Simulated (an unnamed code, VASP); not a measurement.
# InSe in two plane-wave programs, part 2 of 2

Wanted: the spread between two codes on one cell, functional and k mesh. The cell is taken from a series of runs on this material, whose earlier steps may have relaxed, scaled, displaced or heated it; both programs get it as it stands.

VASP 6.6.1 and the unnamed code.

So far: Starting point; VASP: zone-centre phonons, LDA.

### Step 2. VASP: zone-centre phonons, LDA (continued)

Level of this step: LDA; plane waves and PAW (In_d, Se) (VASP).

Numbers of over 12 decimals in the logs are rounded to 6 here.

From OUTCAR (step 2):

```text
ion  position               nearest neighbor table
   1  0.999  0.999  0.999-   3 2.62   3 2.62   3 2.62   2 2.76
   2  0.112  0.112  0.112-   4 2.62   4 2.62   4 2.62   1 2.76
   3  0.614  0.614  0.614-   1 2.62   1 2.62   1 2.62
   4  0.831  0.831  0.831-   2 2.62   2 2.62   2 2.62

  LATTYP: Found a trigonal (rhomboedric) cell.
 ALAT       =     8.4537530520
 COS(alpha) =     0.8892775397

 Subroutine GETGRP returns: Found  6 space group operations
 (whereof  6 operations were pure point group operations)

The static configuration has the point symmetry C_3v.

 Found     32 irreducible k-points:

   k-points           NKPTS =     32   k-points in BZ     NKDIM =     32   number of bands    NBANDS=     25

   dimension x,y,z NGX =    64 NGY =   64 NGZ =   64
   dimension x,y,z NGXF=   128 NGYF=  128 NGZF=  128

   ENCUT  =  500.0 eV  36.75 Ry    6.06 a.u.  15.41 15.41 15.41*2*pi/ulx,y,z

   NELECT =      38.0000    total number of electrons

 k-points in reciprocal lattice and weights: Automatic mesh
   0.00000000  0.00000000  0.00000000       0.005
   0.16666667 -0.00000000 -0.00000000       0.028
   0.33333333 -0.00000000 -0.00000000       0.028
   0.50000000  0.00000000  0.00000000       0.014
   0.16666667  0.16666667 -0.00000000       0.028
   0.33333333  0.16666667 -0.00000000       0.056
   0.50000000  0.16666667 -0.00000000       0.056
  -0.33333333  0.16666667  0.00000000       0.056
  -0.16666667  0.16666667  0.00000000       0.028
[...]
-0.33333333  0.50000000  0.33333333       0.028
   0.50000000  0.50000000  0.50000000       0.005

 average (electrostatic) potential at core
       1 -96.2597       2 -96.2547       3 -59.9284       4 -59.9233

  Total        0.0463886      0.0463886     -0.1155352      0.0000000      0.0000000      0.0000000
  in kB        0.6665430      0.6665430     -1.6600875      0.0000000      0.0000000      0.0000000
  external PRESSURE =      -0.1090005 kB  Pullay stress =       0.0000000 kB

  energy-cutoff  :      500.00
  volume of cell :      111.50
      direct lattice vectors                 reciprocal lattice vectors
     1.989080790  1.148396330  8.135765738     0.251372394  0.145129919  0.040971353
    -1.989080790  1.148396330  8.135765738    -0.251372394  0.145129919  0.040971353
     0.000000000 -2.296792659  8.135765738     0.000000000 -0.290259839  0.040971353

 POSITION                                       TOTAL-FORCE (eV/Angst)
 -----------------------------------------------------------------------------------
      0.00000     -0.00000     24.38836         0.000000     -0.000000      0.079096
      0.00000     -0.00000      2.73635         0.000000      0.000000     -0.070267
      0.00000     -0.00000     14.98867         0.000000      0.000000     -0.023813
      0.00000     -0.00000     20.27167         0.000000     -0.000000      0.014984
 -----------------------------------------------------------------------------------
    total drift:                                0.000000      0.000000      0.000384

 Eigenvectors and eigenvalues of the dynamical matrix
 ----------------------------------------------------

   1 f  =    6.768326 THz    42.526649 2PiTHz  225.767069 cm-1    27.991536 meV
             X         Y         Z           dx          dy          dz
      0.000000 -0.000000 24.388365    -0.000000   -0.000000    0.577789
      0.000000 -0.000000  2.736346    -0.000000    0.000000   -0.595165
      0.000000 -0.000000 14.988673    -0.000000    0.000000   -0.383807
      0.000000 -0.000000 20.271669     0.000000   -0.000000    0.405747

   2 f  =    5.688354 THz    35.740980 2PiTHz  189.743053 cm-1    23.525130 meV
             X         Y         Z           dx          dy          dz
      0.000000 -0.000000 24.388365    -0.000000   -0.000000    0.466705
      0.000000 -0.000000  2.736346    -0.000000   -0.000000    0.435484
      0.000000 -0.000000 14.988673     0.000000    0.000000   -0.546165
      0.000000 -0.000000 20.271669     0.000000    0.000000   -0.542443

   3 f  =    5.360763 THz    33.682667 2PiTHz  178.815806 cm-1    22.170324 meV
             X         Y         Z           dx          dy          dz
      0.000000 -0.000000 24.388365    -0.254053    0.000000   -0.000000
      0.000000 -0.000000  2.736346    -0.579539    0.000000   -0.000000
      0.000000 -0.000000 14.988673     0.285466   -0.000000    0.000000
      0.000000 -0.000000 20.271669     0.719792   -0.000000    0.000000

   4 f  =    5.360763 THz    33.682667 2PiTHz  178.815806 cm-1    22.170324 meV
             X         Y         Z           dx          dy          dz
      0.000000 -0.000000 24.388365    -0.000000   -0.254053   -0.000000
      0.000000 -0.000000  2.736346    -0.000000   -0.579539   -0.000000
      0.000000 -0.000000 14.988673     0.000000    0.285466    0.000000
      0.000000 -0.000000 20.271669     0.000000    0.719792    0.000000

   5 f  =    5.296434 THz    33.278474 2PiTHz  176.670009 cm-1    21.904280 meV
             X         Y         Z           dx          dy          dz
      0.000000 -0.000000 24.388365     0.572003    0.000000   -0.000000
      0.000000 -0.000000  2.736346    -0.225585   -0.000000   -0.000000
      0.000000 -0.000000 14.988673    -0.725922   -0.000000    0.000000
      0.000000 -0.000000 20.271669     0.308158    0.000000    0.000000

   6 f  =    5.296434 THz    33.278474 2PiTHz  176.670009 cm-1    21.904280 meV
             X         Y         Z           dx          dy          dz
      0.000000 -0.000000 24.388365    -0.000000    0.572003    0.000000
      0.000000 -0.000000  2.736346     0.000000   -0.225585   -0.000000
      0.000000 -0.000000 14.988673     0.000000   -0.725922   -0.000000
      0.000000 -0.000000 20.271669    -0.000000    0.308158   -0.000000

   7 f  =    3.388151 THz    21.288383 2PiTHz  113.016565 cm-1    14.012262 meV
             X         Y         Z           dx          dy          dz
      0.000000 -0.000000 24.388365    -0.000000   -0.000000    0.390472
      0.000000 -0.000000  2.736346     0.000000    0.000000   -0.398960
      0.000000 -0.000000 14.988673     0.000000   -0.000000    0.592438
      0.000000 -0.000000 20.271669    -0.000000    0.000000   -0.580843

   8 f  =    1.219443 THz     7.661985 2PiTHz   40.676232 cm-1     5.043208 meV
             X         Y         Z           dx          dy          dz
      0.000000 -0.000000 24.388365     0.558097   -0.000004   -0.000000
      0.000000 -0.000000  2.736346    -0.563470    0.000004   -0.000000
      0.000000 -0.000000 14.988673     0.432998   -0.000003   -0.000000
      0.000000 -0.000000 20.271669    -0.428419    0.000003   -0.000000

   9 f  =    1.219443 THz     7.661985 2PiTHz   40.676232 cm-1     5.043208 meV
             X         Y         Z           dx          dy          dz
      0.000000 -0.000000 24.388365    -0.000004   -0.558097   -0.000000
      0.000000 -0.000000  2.736346     0.000004    0.563470    0.000000
      0.000000 -0.000000 14.988673    -0.000003   -0.432998   -0.000000
      0.000000 -0.000000 20.271669     0.000003    0.428419    0.000000

  10 f/i=    0.001053 THz     0.006616 2PiTHz    0.035126 cm-1     0.004355 meV
             X         Y         Z           dx          dy          dz
      0.000000 -0.000000 24.388365    -0.477561    0.262169    0.000000
      0.000000 -0.000000  2.736346    -0.476716    0.261705    0.000000
      0.000000 -0.000000 14.988673    -0.395984    0.217385    0.000000
      0.000000 -0.000000 20.271669    -0.395338    0.217031    0.000000

  11 f/i=    0.001053 THz     0.006616 2PiTHz    0.035126 cm-1     0.004355 meV
             X         Y         Z           dx          dy          dz
      0.000000 -0.000000 24.388365     0.262169    0.477561    0.000000
      0.000000 -0.000000  2.736346     0.261705    0.476716    0.000000
      0.000000 -0.000000 14.988673     0.217385    0.395984    0.000000
      0.000000 -0.000000 20.271669     0.217031    0.395338    0.000000

  12 f/i=    0.004050 THz     0.025447 2PiTHz    0.135094 cm-1     0.016750 meV
             X         Y         Z           dx          dy          dz
      0.000000 -0.000000 24.388365     0.000000    0.000000   -0.543946
      0.000000 -0.000000  2.736346     0.000000    0.000000   -0.544944
      0.000000 -0.000000 14.988673     0.000000    0.000000   -0.451013
      0.000000 -0.000000 20.271669     0.000000    0.000000   -0.451383

 ELASTIC MODULI CONTR FROM IONIC RELAXATION (kBar)
 Direction    XX          YY          ZZ          XY          YZ          ZX
 --------------------------------------------------------------------------------
 XX        -334.0884    -99.6813   -160.1351     -0.0000     20.2040      0.0000
 YY         -99.6813   -334.0884   -160.1351      0.0000    -20.2040     -0.0000
 ZZ        -160.1351   -160.1351   -629.3752      0.0000      0.0000      0.0000
 XY          -0.0000      0.0000      0.0000   -117.2036      0.0000     23.0965
 YZ          20.2040    -20.2040      0.0000      0.0000   -258.5983      0.0000
 ZX           0.0000     -0.0000      0.0000     23.0965      0.0000   -293.8847
 --------------------------------------------------------------------------------
```

### Step 3. The unnamed code: zone-centre phonons, LDA

The unnamed code runs on its default PAW (the set named soft_2) files.

The same cell, functional (in two slightly different forms), mesh and smearing now go to the unnamed code.

File input.yaml:

```yaml
crystal:
  lattice:
    - [1.9890807902, 1.1483963296, 8.1357657381]
    - [-1.9890807902, 1.1483963296, 8.1357657381]
    - [0.0, -2.2967926593, 8.1357657381]
  atoms:
    - { symbol: In, position: [-0.0007756922, -0.0007756922, -0.0007756922] }
    - { symbol: In, position: [0.1121117832, 0.1121117832, 0.1121117832] }
    - { symbol: Se, position: [0.614106199, 0.614106199, 0.614106199] }
    - { symbol: Se, position: [0.83055771, 0.83055771, 0.83055771] }
kpoints:
  mp_grid: { grid: [6, 6, 6] }
hamiltonian:
  xc: lda
scf:
  occupations: { method: gaussian, width: 0.01 }
output:
  eigenvalues: true
basis:
  ecutwfc: 260.0
phonons:
  method: dfpt
```

Run with:

```bash
> dft run input.yaml --threads 8 --pin off --max-ram 14336MiB --backend cpu --events-out ev --progress --plain --runs-dir out
```

Log:

```text
Warning: basis.ecutwfc = 260 eV is below the records' recommended 420 eV, and the density's cutoff is lower with it unless basis.ecutrho_ratio is high enough to keep the records' density cutoff: compare with a run at a higher cutoff
Engine: dft, aarch64-unknown-linux-gnu
Pseudopotentials: kind: paw
Pseudopotential: In, paw, valence charge 13, recommended cutoff 420 eV (normal), In.paw
Pseudopotential: Se, paw, valence charge 16, recommended cutoff 420 eV (normal), Se.paw
Functional definition: SPW92
  exchange = slater_x
  correlation = pw_c
Crystal: 4 atoms, lattice volume = 111.505 Å³
Basis set: ecut = 260 eV, 1059 PW (Γ), exchange–correlation on 90×90×90 points (8 copies of the dense FFT grid, shifted against one another)
Bands: 35, of which v1, the nominal top of the filled ones, is band 29 counted from 1 (28 counted from 0)
Symmetry: 6 space group operations
k-points: 68 of 216 (irreducible under 2 space group operations, time reversal used)
Non-local potential: In, projectors of the file, l = 0: 2, l = 1: 2, l = 2: 2, l = 3: 2
Non-local potential: Se, projectors of the file, l = 0: 2, l = 1: 2, l = 2: 3, l = 3: 1
PAW form: soft (Blöchl's): semilocal exchange-correlation on the pseudo side does not see the compensation charge
PAW frozen core: In, regenerated for the run's functional, and the local potential with it (the file was generated under x = pbe(κ = 0.804, μ = 0.219515), c = pbe(β = 0.066725))
PAW frozen core: Se, regenerated for the run's functional, and the local potential with it (the file was generated under x = pbe(κ = 0.804, μ = 0.219515), c = pbe(β = 0.066725))
PAW one-centre angular grid: In, 590 points (default); XC on 64 Gauss nodes
PAW one-centre angular grid: Se, 590 points (default); XC on 64 Gauss nodes
Initial density: superposition of atomic densities (neutral atoms: chi_scale 0, normalization atom), corrected by the library's trained network
Initial wavefunctions: pseudopotential atomic-orbital guess
Functional: x = slater, c = lda
SCF iter   1: F=—  HF=-21681.223667 eV  |F-HF|=—  |Δ(HF+E_count)|=         —  Δρ=1.58e-2  dr2=1.39e-1  ethr=1.77e-3  ⟨swp⟩=6.2  Hψ=9381  notcnv=0
preconditioner: auto → Resta (q_TF=auto, 2.447 Å⁻¹)  ε∞=3.4  [insulator: Δε(μ)=0.148 eV  Ē_g=13.921 eV  σ=0.010 eV  W_gap=1.00  n_scr=30 (ndim 8)  ℏωp=21.7 eV  f_vac=0.066  D(μ)=0.00/eV (n_scr^D=0)  ε∞_Penn≈3.4]
SCF iter   2: F=—  HF=-21681.109027 eV  |F-HF|=—  |Δ(HF+E_count)|=   1.15e-1  Δρ=5.93e-3  dr2=1.55e-2  ethr=2.40e-4  ⟨swp⟩=2.0  Hψ=5228  notcnv=0  defer=76
SCF iter   3: F=—  HF=-21681.100840 eV  |F-HF|=—  |Δ(HF+E_count)|=   8.19e-3  Δρ=1.63e-3  dr2=2.10e-3  ethr=2.68e-5  ⟨swp⟩=2.0  Hψ=3928  notcnv=0  defer=76
SCF iter   4: F=—  HF=-21681.100179 eV  |F-HF|=—  |Δ(HF+E_count)|=   6.62e-4  Δρ=5.01e-4  dr2=2.78e-4  ethr=3.62e-6  ⟨swp⟩=2.0  Hψ=3112  notcnv=0  defer=76
SCF iter   5: F=—  HF=-21681.100094 eV  |F-HF|=—  |Δ(HF+E_count)|=   8.47e-5  Δρ=6.43e-5  dr2=4.25e-6  ethr=4.79e-7  ⟨swp⟩=2.0  Hψ=2642  notcnv=0  defer=76
SCF iter   6: F=—  HF=-21681.100057 eV  |F-HF|=—  |Δ(HF+E_count)|=   3.68e-5  Δρ=1.47e-5  dr2=4.09e-7  ethr=7.32e-9  ⟨swp⟩=2.0  Hψ=3991  notcnv=0  defer=76
SCF iter   7: F=—  HF=-21681.100057 eV  |F-HF|=—  |Δ(HF+E_count)|=   3.20e-8  Δρ=4.62e-6  dr2=3.64e-8  ethr=7.04e-10  ⟨swp⟩=2.0  Hψ=4140  notcnv=0  defer=76
SCF iter   8: F=—  HF=-21681.100057 eV  |F-HF|=—  |Δ(HF+E_count)|=   1.40e-8  Δρ=1.23e-6  dr2=2.74e-9  ethr=6.27e-11  ⟨swp⟩=3.0  Hψ=4121  notcnv=0  defer=76
SCF iter   9: F=—  HF=-21681.100057 eV  |F-HF|=—  |Δ(HF+E_count)|=  3.64e-12  Δρ=4.83e-7  dr2=4.08e-10  ethr=4.73e-12  ⟨swp⟩=2.0  Hψ=4276  notcnv=0  defer=76
SCF iter  10: F=—  HF=-21681.100057 eV  |F-HF|=—  |Δ(HF+E_count)|=  5.82e-11  Δρ=1.42e-7  dr2=3.02e-11  ethr=1.00e-12  ⟨swp⟩=2.0  Hψ=4276  notcnv=0  defer=76
SCF iter  11: F=-21681.100057 eV  HF=-21681.100057 eV  |F-HF|=3.64e-12  |Δ(HF+E_count)|=  7.28e-12  Δρ=4.10e-8  dr2=2.57e-12  ethr=1.00e-12  ⟨swp⟩=9.3  Hψ=10013  notcnv=0
SCF 1 converged in 11 iterations: F = -21681.100057 eV  dr2 = 2.57e-12
  greatest PAW one-centre occupation: 0.999 electrons in one spin orbital (limit 2), on the Se atom at site 2 (counted from 0), in its partial waves of l = 2
DFPT response loops at Γ: preconditioner auto → Resta (q_TF=auto, 2.447 Å⁻¹)  ε∞=19.7 (no band partly filled); β = 1.00, the filter's whole step (`scf.mixing.beta` (0.50) is not read by the response loops at its default; to damp them type it under 1.00, their step now; it binds the ground state too); Broyden in place of MSR1
SCF converged after 11 iterations
Free energy (F): -21681.100057 eV
Harris-Foulkes:  -21681.100057 eV  (|F-HF|=3.64e-12)
Internal energy: -21681.100057 eV  (E = F + TS)
E sigma→0 (E₀):  -21681.100057 eV
Fermi energy:    7.756247 eV
--- Per-component energies (eV) ---
  E_band       = -916.331229
  E_kinetic    = 738.602886
  E_local      = -7746.923342  (includes V_loc(G=0)·N_el)
  E_nonlocal   = -435.714192
  E_hartree    = 3568.153327
  E_xc         = -636.810087
  E_vxc        = -402.056342  (∫ρ·V_xc dr)
  E_paw        = -11694.577672  (= ΣΔE_a)
  E_vpaw       = -206.531572  (= ΣTr[D̂ρ^β])
  E_aug_tail   = -0.015270  (compensation charges beyond the density's cutoff)
  E_ewald      = -5478.819504
  E_core_change = 5.003797  (= ΣΔE_core)
  E_smearing   = -0.000000  (= −TS)
  E_closure    = -0.000000  (closes the sum)
  Σ components = -21681.100057   (vs F -21681.100057, Δ=0.00e0)
--- Band table (eV; the first three rows and the last of 68) ---
  k-point 0: bands = [... 25 lower, 6.2005, 6.2005, 6.3727, 6.3727, 9.3548, 9.5947, 11.9086, 11.9086, ... 2 higher]
  k-point 1: bands = [... 25 lower, 5.7801, 5.8570, 6.0928, 6.4943, 9.6993, 10.2195, 11.2475, 12.0520, ... 2 higher]
  k-point 2: bands = [... 25 lower, 5.3302, 5.5127, 5.5684, 6.3087, 8.9448, 9.5893, 11.2689, 11.8351, ... 2 higher]
  k-point 67: bands = [... 25 lower, 6.1243, 6.4601, 6.4601, 7.6787, 7.8338, 9.6447, 11.7913, 11.7913, ... 2 higher]
--- Phonons (Γ-DFPT): 8 representative perturbations + reference, on 68 of 216 k-points (Σ response iterations 24) ---
  k mesh reduced under 2 symmetry operations, with k and −k counted as one. Each operation leaves every solved perturbation unchanged. A smaller set is not used because it would not reduce the number of displacements times k-points to solve
  ASR residual: 1.288e-4 → 0.000e0 eV/Å²; symmetrization residual: 1.326e-5 eV/Å²
  ASR residual per site (eV/Å²): 1.11e-4 1.29e-4 1.27e-5 1.89e-5
  Γ frequencies (cm⁻¹): 0.00 0.00 0.00 40.29 40.29 110.61 171.70 171.70 173.46 173.46 185.92 221.78
  non-analytic LO–TO correction: not included (Born effective charges unavailable; polar crystals: no LO–TO splitting at Γ)
```

The job ended after 60 s (8 threads of Arm Neoverse N1, shared host; peak memory 0.95 GiB).

### Step 4. Differences

Known differences besides the potentials themselves: the data sets hold 58 valence electrons in the unnamed code (on its default PAW (the set named soft_2) files) and 38 in VASP; the cutoff is 260 eV in the unnamed code and 500 eV in VASP; VASP's log shows a relativistic correction to its local exchange, the unnamed code's none; the unnamed code's log warns that its cutoff lies below the recommended one. Total energies have different zeros and are not compared.

The two programs side by side:

```
                  quantity  unnamed  VASP  difference
optical mode 1 to 2 (cm⁻¹)    40.3   40.7        -0.4
     optical mode 3 (cm⁻¹)   110.6  113.0     -2.13 %
optical mode 4 to 5 (cm⁻¹)   171.7  176.7     -2.81 %
optical mode 6 to 7 (cm⁻¹)   173.5  178.8     -3.00 %
     optical mode 8 (cm⁻¹)   185.9  189.7     -2.01 %
     optical mode 9 (cm⁻¹)   221.8  225.8     -1.77 %
```

Modes are paired by rising frequency, not by their patterns, so a pair may set unlike modes beside each other; they are those without the splitting of longitudinal modes.

### Step 5. Summary of results

```json
{"r.m.s. difference of the optical zone-centre modes, each program's sorted by frequency (zone-centre phonons, LDA)": "4.0 cm⁻¹", "difference in optical mode 6 to 7 (zone-centre phonons, LDA)": "-3.0 %"}
```

In words: The r.m.s. difference of the optical zone-centre modes, each program's sorted by frequency is 4.0 cm⁻¹ (zone-centre phonons, LDA). The data sets hold unlike numbers of valence electrons (58 in the unnamed code and 38 in VASP), so part of the differences may come from the potentials. Among the rows given in per cent, the largest difference of the zone-centre phonons, LDA pair is in optical mode 6 to 7, -3.0 %. Such differences can come from data sets, numerical settings and the points named under the comparisons, not from the functional's error against experiment.

[Lines on the potential files, build, host, timing and source positions are cut from VASP's logs without a mark.]

[Logs are printed without paths, hosts, clocks, repeated set-up lines and the standing remarks that a program may print on its own settings, such as how far it seeks lower states.]

[Hosts, paths, dates, database ids (printed as entryN), source tags and the programs' standing remarks are cut or masked in the printed files.]

[VASP runs that did not converge can be left out without a line of their own.]
